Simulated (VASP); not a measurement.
# What goes wrong when the gap of CaF2 (Fluorite) is computed with a bad input

Aim: see how common mistakes in a band-structure run show up, on CaF2 (Fluorite). The starting structure is a measured crystal structure from the Crystallography Open Database. Cell and atoms stay as given unless a step says otherwise.

Program: VASP 6.6.1. Level of theory: Kohn-Sham DFT with plane waves and PAW; LDA. Results are calculated unless marked as measured.

### Step 1. The starting structure

It takes space group Fm-3m (No. 225, cubic). The conventional cell has a = 5.462 Å, b = 5.462 Å, c = 5.462 Å, α = 90.00°, β = 90.00°, γ = 90.00°. Nearest to Ca lie 8 F at 2.37 Å. F has 4 Ca at 2.37 Å nearest. Farther neighbours and most contacts between anions are not listed.

Structure file:

```cif
data_structure
_symmetry_space_group_name_H-M 'Fm-3m'
_symmetry_Int_Tables_number 225
_cell_length_a 5.4620
_cell_length_b 5.4620
_cell_length_c 5.4620
_cell_angle_alpha 90.000
_cell_angle_beta 90.000
_cell_angle_gamma 90.000
_cell_volume 162.95
loop_
_atom_site_label
_atom_site_type_symbol
_atom_site_symmetry_multiplicity
_atom_site_Wyckoff_symbol
_atom_site_fract_x
_atom_site_fract_y
_atom_site_fract_z
_atom_site_occupancy
Ca1 Ca 4 a 0.00000 0.00000 0.00000 1
F1 F 8 c 0.25000 0.25000 0.75000 1
```

### Step 2. Reference bands

Contents of INCAR:

```
SYSTEM = CaF2
PREC = Accurate
ENCUT = 460
EDIFF = 1E-06
NELM = 100
ISMEAR = 0
SIGMA = 0.03
LREAL = .FALSE.
ALGO = Normal
GGA = CA
NBANDS = 25
LORBIT = 11
LWAVE = .FALSE.
LCHARG = .FALSE.
KPAR = 4
```

Contents of POSCAR:

```
CaF2
1.0
    0.0000000000      2.7310000000      2.7310000000
    2.7310000000      0.0000000000      2.7310000000
    2.7310000000      2.7310000000      0.0000000000
Ca F
1 2
Direct
    0.0000000000      0.0000000000      0.0000000000
    0.7500000000      0.7500000000      0.7500000000
    0.2500000000      0.2500000000      0.2500000000
```

Contents of KPOINTS:

```
Automatic mesh
0
Gamma
8 8 8
0 0 0
```

Contents of KPOINTS_OPT:

```
Line mode
10
Line-mode
Reciprocal
  0.00000000   0.00000000   0.00000000 GAMMA
  0.50000000   0.00000000   0.50000000 X

  0.50000000   0.00000000   0.50000000 X
  0.50000000   0.25000000   0.75000000 W

  0.50000000   0.25000000   0.75000000 W
  0.37500000   0.37500000   0.75000000 K

  0.37500000   0.37500000   0.75000000 K
  0.00000000   0.00000000   0.00000000 GAMMA

  0.00000000   0.00000000   0.00000000 GAMMA
  0.50000000   0.50000000   0.50000000 L

  0.50000000   0.50000000   0.50000000 L
  0.62500000   0.25000000   0.62500000 U

  0.62500000   0.25000000   0.62500000 U
  0.50000000   0.25000000   0.75000000 W

  0.50000000   0.25000000   0.75000000 W
  0.50000000   0.50000000   0.50000000 L

  0.50000000   0.50000000   0.50000000 L
  0.37500000   0.37500000   0.75000000 K

  0.62500000   0.25000000   0.62500000 U
  0.50000000   0.00000000   0.50000000 X
```

PAW data sets: Ca_sv and F (LDA family, release 64).

Started as:

```sh
> mpirun -np 4 vasp_std
```

What it wrote:

```text
[banner, memory and clock lines left out]
running    4 mpi-ranks, on    1 nodes
 distrk:  each k-point on    1 cores,    4 groups
 distr:  one band on    1 cores,    1 groups

 POSCAR found type information on POSCAR CaF
 POSCAR found :  2 types and       3 ions
 LDA part: xc-table for (Slater(with rela. corr.)+CA(PZ))
 , standard interpolation
 POSCAR, INCAR and KPOINTS ok, starting setup
 FFT: planning ... GRIDC
 FFT: planning ... GRID_SOFT
 FFT: planning ... GRID
 WAVECAR not read
 entering main loop
       N       E                     dE             d eps       ncg     rms          rms(c)
DAV:   1     0.180889103833E+03    0.18089E+03   -0.12076E+04  1450   0.890E+02
DAV:   2    -0.117419935390E+02   -0.19263E+03   -0.18536E+03  1703   0.272E+02
DAV:   3    -0.200210831120E+02   -0.82791E+01   -0.82271E+01  1728   0.569E+01
DAV:   4    -0.202355066914E+02   -0.21442E+00   -0.21424E+00  1801   0.776E+00
DAV:   5    -0.202381227311E+02   -0.26160E-02   -0.26158E-02  1716   0.814E-01    0.767E+00
DAV:   6    -0.190299713814E+02    0.12082E+01   -0.32096E+00  1558   0.115E+01    0.301E+00
DAV:   7    -0.189861694635E+02    0.43802E-01   -0.10490E-01  1699   0.257E+00    0.172E+00
DAV:   8    -0.189650225703E+02    0.21147E-01   -0.34997E-02  1732   0.158E+00    0.245E-01
DAV:   9    -0.189649783855E+02    0.44185E-04   -0.26960E-03  1669   0.363E-01    0.885E-02
DAV:  10    -0.189652954387E+02   -0.31705E-03   -0.43369E-04  1574   0.141E-01    0.201E-02
DAV:  11    -0.189652921529E+02    0.32858E-05   -0.61135E-05  1708   0.550E-02    0.143E-02
DAV:  12    -0.189652880451E+02    0.41078E-05   -0.11962E-05  1771   0.294E-02    0.190E-03
DAV:  13    -0.189652881316E+02   -0.86501E-07   -0.91282E-07  1214   0.764E-03
   1 F= -.18965288E+02 E0= -.18965288E+02  d E =-.762169E-44
 Start KPOINTS_OPT (optional k-point list driver)
k-point batch [1-29\100]
       N       E                     dE             ncg
DAV:   1    -0.278028547708E+04   -0.24112E+05     1450
DAV:   2    -0.830158646340E+04   -0.55213E+04     1729
DAV:   3    -0.853467112922E+04   -0.23308E+03     1687
DAV:   4    -0.853893296874E+04   -0.42618E+01     1682
DAV:   5    -0.853901878980E+04   -0.85821E-01     1571
DAV:   6    -0.853902085798E+04   -0.20682E-02     1673
DAV:   7    -0.853902090955E+04   -0.51571E-04     1537
DAV:   8    -0.853902091081E+04   -0.12585E-05     1124
DAV:   9    -0.853902091089E+04   -0.85107E-07      853
[...]
k-point batch [88-100\100]
       N       E                     dE             ncg
DAV:   1     0.116150303832E+05   -0.12963E+05      650
DAV:   2     0.909489522403E+04   -0.25201E+04      796
DAV:   3     0.898994234843E+04   -0.10495E+03      772
DAV:   4     0.898807573545E+04   -0.18666E+01      702
DAV:   5     0.898804001603E+04   -0.35719E-01      724
DAV:   6     0.898803920603E+04   -0.81000E-03      714
DAV:   7     0.898803918494E+04   -0.21089E-04      736
DAV:   8     0.898803918444E+04   -0.50120E-06      466
```

The job ended after 58 s (4 MPI ranks of AMD EPYC 7R43, shared host; peak memory 0.54 GiB; 3.8 min of CPU time).

Lines that name or quote the potential files are left out of all logs, and their timing lines are given in words.

Parts of OUTCAR (step 2):

```text
ion  position               nearest neighbor table
   1  0.000  0.000  0.000-   2 2.37   2 2.37   2 2.37   2 2.37   3 2.37   3 2.37   3 2.37   3 2.37

  LATTYP: Found a face centered cubic cell.
 ALAT       =     5.4620000000

 Subroutine GETGRP returns: Found 48 space group operations
 (whereof 48 operations were pure point group operations)

The static configuration has the point symmetry O_h .

 Found     29 irreducible k-points:

   k-points           NKPTS =     29   k-points in BZ     NKDIM =     29   number of bands    NBANDS=     25

   dimension x,y,z NGX =    28 NGY =   28 NGZ =   28
   dimension x,y,z NGXF=    56 NGYF=   56 NGZF=   56

   ENCUT  =  460.0 eV  33.81 Ry    5.81 a.u.   6.75  6.75  6.75*2*pi/ulx,y,z

   NELECT =      24.0000    total number of electrons

 k-points in reciprocal lattice and weights: Automatic mesh
   0.00000000  0.00000000  0.00000000       0.002
   0.12500000  0.00000000  0.00000000       0.016
   0.25000000  0.00000000  0.00000000       0.016
   0.37500000  0.00000000  0.00000000       0.016
   0.50000000  0.00000000  0.00000000       0.008
   0.12500000  0.12500000  0.00000000       0.012
   0.25000000  0.12500000  0.00000000       0.047
   0.37500000  0.12500000  0.00000000       0.047
   0.50000000  0.12500000  0.00000000       0.047
[...]
-0.37500000  0.50000000  0.12500000       0.023
  -0.25000000  0.50000000  0.25000000       0.012

 average (electrostatic) potential at core
       1 -45.7300       2 -76.8498       3 -76.8498

 E-fermi :  -1.0756

 k-point     1 :       0.0000    0.0000    0.0000
  band No.  band energies     occupation
    ...
      8      -3.5350      2.00000
      9      -3.5350      2.00000
     10      -1.6250      2.00000
     11      -1.6250      2.00000
     12      -1.6250      2.00000
     13       5.5438      0.00000
     14       7.6718      0.00000
     15       7.6718      0.00000
     16       9.8347      0.00000
     17       9.8347      0.00000
    ...

 k-point     2 :       0.1250    0.0000    0.0000
  band No.  band energies     occupation
    ...
      8      -3.4622      2.00000
      9      -3.4019      2.00000
     10      -1.8149      2.00000
     11      -1.6989      2.00000
     12      -1.6989      2.00000
     13       5.9492      0.00000
     14       7.7052      0.00000
     15       7.7052      0.00000
     16       9.6816      0.00000
     17       9.7948      0.00000
    ...

 k-point     3 :       0.2500    0.0000    0.0000
  band No.  band energies     occupation
    ...
      8      -3.2730      2.00000
      9      -3.0890      2.00000
     10      -2.2107      2.00000
     11      -1.8857      2.00000
     12      -1.8857      2.00000
     13       6.8686      0.00000
     14       7.7851      0.00000
     15       7.7851      0.00000
     16       9.4204      0.00000
     17       9.6955      0.00000
    ...

  Total       -1.9130510     -1.9130510     -1.9130510      0.0000000      0.0000000      0.0000000
  in kB      -75.2388317    -75.2388317    -75.2388317      0.0000000      0.0000000      0.0000000
  external PRESSURE =     -75.2388317 kB  Pullay stress =       0.0000000 kB

  energy-cutoff  :      460.00
  volume of cell :       40.74
      direct lattice vectors                 reciprocal lattice vectors
     0.000000000  2.731000000  2.731000000    -0.183083120  0.183083120  0.183083120
     2.731000000  0.000000000  2.731000000     0.183083120 -0.183083120  0.183083120
     2.731000000  2.731000000  0.000000000     0.183083120  0.183083120 -0.183083120

 POSITION                                       TOTAL-FORCE (eV/Angst)
 -----------------------------------------------------------------------------------
      0.00000      0.00000      0.00000        -0.000000     -0.000000     -0.000000
      4.09650      4.09650      4.09650         0.000000      0.000000      0.000000
      1.36550      1.36550      1.36550        -0.000000     -0.000000     -0.000000
 -----------------------------------------------------------------------------------
    total drift:                                0.000000      0.000000      0.000000

  FREE ENERGIE OF THE ION-ELECTRON SYSTEM (eV)
  ---------------------------------------------------
  free  energy   TOTEN  =       -18.9652881316 eV

  energy  without entropy=      -18.9652881316  energy(sigma->0) =      -18.96528813

 total charge
# of ion       s       p       d       tot
------------------------------------------
    1        2.021   5.860   0.224   8.105
    2        1.734   4.364   0.000   6.098
    3        1.734   4.364   0.000   6.098
--------------------------------------------------
tot          5.489  14.588   0.224  20.301

[... 3 further parts left out ...]
```

At this level the cell is under a tension of 7.5 GPa, so at these settings it is away from equilibrium.

The reference gap is 6.907 eV.

### Step 3. Bands with a wide metal-type smearing

A slip made on purpose: a wide metal-type smearing. Against step 2 the input has ISMEAR = 1 and SIGMA = 1 (also changed: NELM).

INCAR, as its differences from that of step 2:

```diff
@@ -4,5 +4,5 @@
 EDIFF = 1E-06
-NELM = 100
-ISMEAR = 0
-SIGMA = 0.03
+NELM = 60
+ISMEAR = 1
+SIGMA = 1
 LREAL = .FALSE.
```

POSCAR is that of step 2.

KPOINTS is that of step 2.

KPOINTS_OPT is that of step 2.

Started as:

```sh
> mpirun -np 4 vasp_std
```

What it wrote:

```text
[... set-up lines as in an earlier step ...]
 entering main loop
       N       E                     dE             d eps       ncg     rms          rms(c)
DAV:   1     0.180877837398E+03    0.18088E+03   -0.12076E+04  1450   0.890E+02
DAV:   2    -0.115950466628E+02   -0.19247E+03   -0.18490E+03  1703   0.272E+02
DAV:   3    -0.198526354323E+02   -0.82576E+01   -0.81966E+01  1728   0.568E+01
DAV:   4    -0.200673274588E+02   -0.21469E+00   -0.21451E+00  1801   0.776E+00
[...]
DAV:  11    -0.188230303787E+02    0.32673E-05   -0.61702E-05  1708   0.552E-02    0.143E-02
DAV:  12    -0.188230262498E+02    0.41289E-05   -0.12018E-05  1778   0.294E-02    0.189E-03
DAV:  13    -0.188230263366E+02   -0.86747E-07   -0.91196E-07  1230   0.762E-03
   1 F= -.18823026E+02 E0= -.18904352E+02  d E =0.243977E+00
 Start KPOINTS_OPT (optional k-point list driver)
k-point batch [1-29\100]
       N       E                     dE             ncg
DAV:   1    -0.278637190849E+04   -0.24118E+05     1450
DAV:   2    -0.830860908845E+04   -0.55222E+04     1729
DAV:   3    -0.854172801258E+04   -0.23312E+03     1687
DAV:   4    -0.854598993473E+04   -0.42619E+01     1682
DAV:   5    -0.854607579805E+04   -0.85863E-01     1571
DAV:   6    -0.854607786885E+04   -0.20708E-02     1673
DAV:   7    -0.854607792051E+04   -0.51664E-04     1537
DAV:   8    -0.854607792177E+04   -0.12610E-05     1125
DAV:   9    -0.854607792186E+04   -0.87408E-07      853
[...]
k-point batch [88-100\100]
       N       E                     dE             ncg
DAV:   1     0.116123649629E+05   -0.12966E+05      650
DAV:   2     0.909175026522E+04   -0.25206E+04      796
DAV:   3     0.898677518644E+04   -0.10498E+03      772
DAV:   4     0.898490835490E+04   -0.18668E+01      702
DAV:   5     0.898487263270E+04   -0.35722E-01      724
DAV:   6     0.898487182231E+04   -0.81038E-03      714
DAV:   7     0.898487180121E+04   -0.21105E-04      736
DAV:   8     0.898487180071E+04   -0.50159E-06      466
```

Run time: 54 s. Hardware: 4 MPI ranks; peak memory 0.49 GiB; 3.5 min of CPU time.

OUTCAR, selected parts (step 3):

```text
  Total       -2.0288192     -2.0288192     -2.0288192      0.0000000     -0.0000000     -0.0000000
  in kB      -79.7919032    -79.7919032    -79.7919032      0.0000000     -0.0000000     -0.0000000
  external PRESSURE =     -79.7919032 kB  Pullay stress =       0.0000000 kB

 POSITION                                       TOTAL-FORCE (eV/Angst)
 -----------------------------------------------------------------------------------
      0.00000      0.00000      0.00000        -0.000000     -0.000000      0.000000
      4.09650      4.09650      4.09650         0.000000      0.000000      0.000000
      1.36550      1.36550      1.36550        -0.000000     -0.000000     -0.000000
 -----------------------------------------------------------------------------------
    total drift:                                0.000000      0.000000      0.000000

  FREE ENERGIE OF THE ION-ELECTRON SYSTEM (eV)
  ---------------------------------------------------
  free  energy   TOTEN  =       -18.8230263366 eV

  energy  without entropy=      -19.0670030774  energy(sigma->0) =      -18.90435192

[... 2 parts as in an earlier step ...]

[... 1 further part left out ...]
[key lines of the parts left out:]
E-fermi :  -0.9935
```

With a wide metal-type smearing the gap is 6.925 eV, +0.017 eV from the reference.

### Step 4. Bands with a k mesh far too coarse and no band path

A slip made on purpose: a k mesh far too coarse and no band path. Against step 2 the input has a 3×3×3 mesh and no band path (also changed: NELM, NBANDS, KPAR and NCORE).

Contents of INCAR:

```
SYSTEM = CaF2
PREC = Accurate
ENCUT = 460
EDIFF = 1E-06
NELM = 60
ISMEAR = 0
SIGMA = 0.03
LREAL = .FALSE.
ALGO = Normal
GGA = CA
NBANDS = 18
LORBIT = 11
LWAVE = .FALSE.
LCHARG = .FALSE.
KPAR = 2
NCORE = 2
```

POSCAR is that of step 3.

Contents of KPOINTS:

```
Automatic mesh
0
Gamma
3 3 3
0 0 0
```

Started as:

```sh
> mpirun -np 4 vasp_std
```

What it wrote:

```text
[banner, memory and clock lines left out]
running    4 mpi-ranks, on    1 nodes
[...]
LDA part: xc-table for (Slater(with rela. corr.)+CA(PZ))
 , standard interpolation
 POSCAR, INCAR and KPOINTS ok, starting setup
[...]
entering main loop
       N       E                     dE             d eps       ncg     rms          rms(c)
DAV:   1     0.179343132767E+03    0.17934E+03   -0.12813E+04   152   0.123E+03
DAV:   2    -0.126842736365E+02   -0.19203E+03   -0.18796E+03   176   0.339E+02
DAV:   3    -0.199903664085E+02   -0.73061E+01   -0.72920E+01   160   0.691E+01
DAV:   4    -0.202378001761E+02   -0.24743E+00   -0.24713E+00   240   0.100E+01
[...]
DAV:  10    -0.189648987717E+02   -0.14785E-03   -0.52732E-04   168   0.199E-01    0.163E-02
DAV:  11    -0.189649023180E+02   -0.35463E-05   -0.22194E-05   170   0.472E-02    0.742E-03
DAV:  12    -0.189649019257E+02    0.39239E-06   -0.53835E-06   194   0.221E-02
   1 F= -.18964902E+02 E0= -.18964902E+02  d E =-.732681E-29
```

Wall time 3.8 s (4 MPI ranks); peak memory 0.39 GiB.

OUTCAR, selected parts (step 4):

```text
  Total       -1.9116215     -1.9116215     -1.9116215      0.0000000     -0.0000000      0.0000000
  in kB      -75.1826081    -75.1826081    -75.1826081      0.0000000     -0.0000000      0.0000000
  external PRESSURE =     -75.1826081 kB  Pullay stress =       0.0000000 kB

 POSITION                                       TOTAL-FORCE (eV/Angst)
 -----------------------------------------------------------------------------------
      0.00000      0.00000      0.00000        -0.000000     -0.000000      0.000000
      4.09650      4.09650      4.09650        -0.000000     -0.000000     -0.000000
      1.36550      1.36550      1.36550         0.000000      0.000000      0.000000
 -----------------------------------------------------------------------------------
    total drift:                                0.000000      0.000000      0.000000

  FREE ENERGIE OF THE ION-ELECTRON SYSTEM (eV)
  ---------------------------------------------------
  free  energy   TOTEN  =       -18.9649019257 eV

  energy  without entropy=      -18.9649019257  energy(sigma->0) =      -18.96490193

[... 1 part as in an earlier step ...]

[... 2 further parts left out ...]
[key lines of the parts left out:]
E-fermi :  -1.2870
```

With a k mesh far too coarse and no band path the gap is 7.068 eV, +0.160 eV from the reference, read on the mesh alone.

(Continued in part 2 of 2.)

[Lines on the potential files, build, host, timing and source positions are cut from VASP's logs without a mark.]

[Logs are printed without paths, hosts, clocks, repeated set-up lines and the standing remarks that a program may print on its own settings, such as how far it seeks lower states.]

[Hosts, paths, dates, database ids (printed as entryN), source tags and the programs' standing remarks are cut or masked in the printed files.]
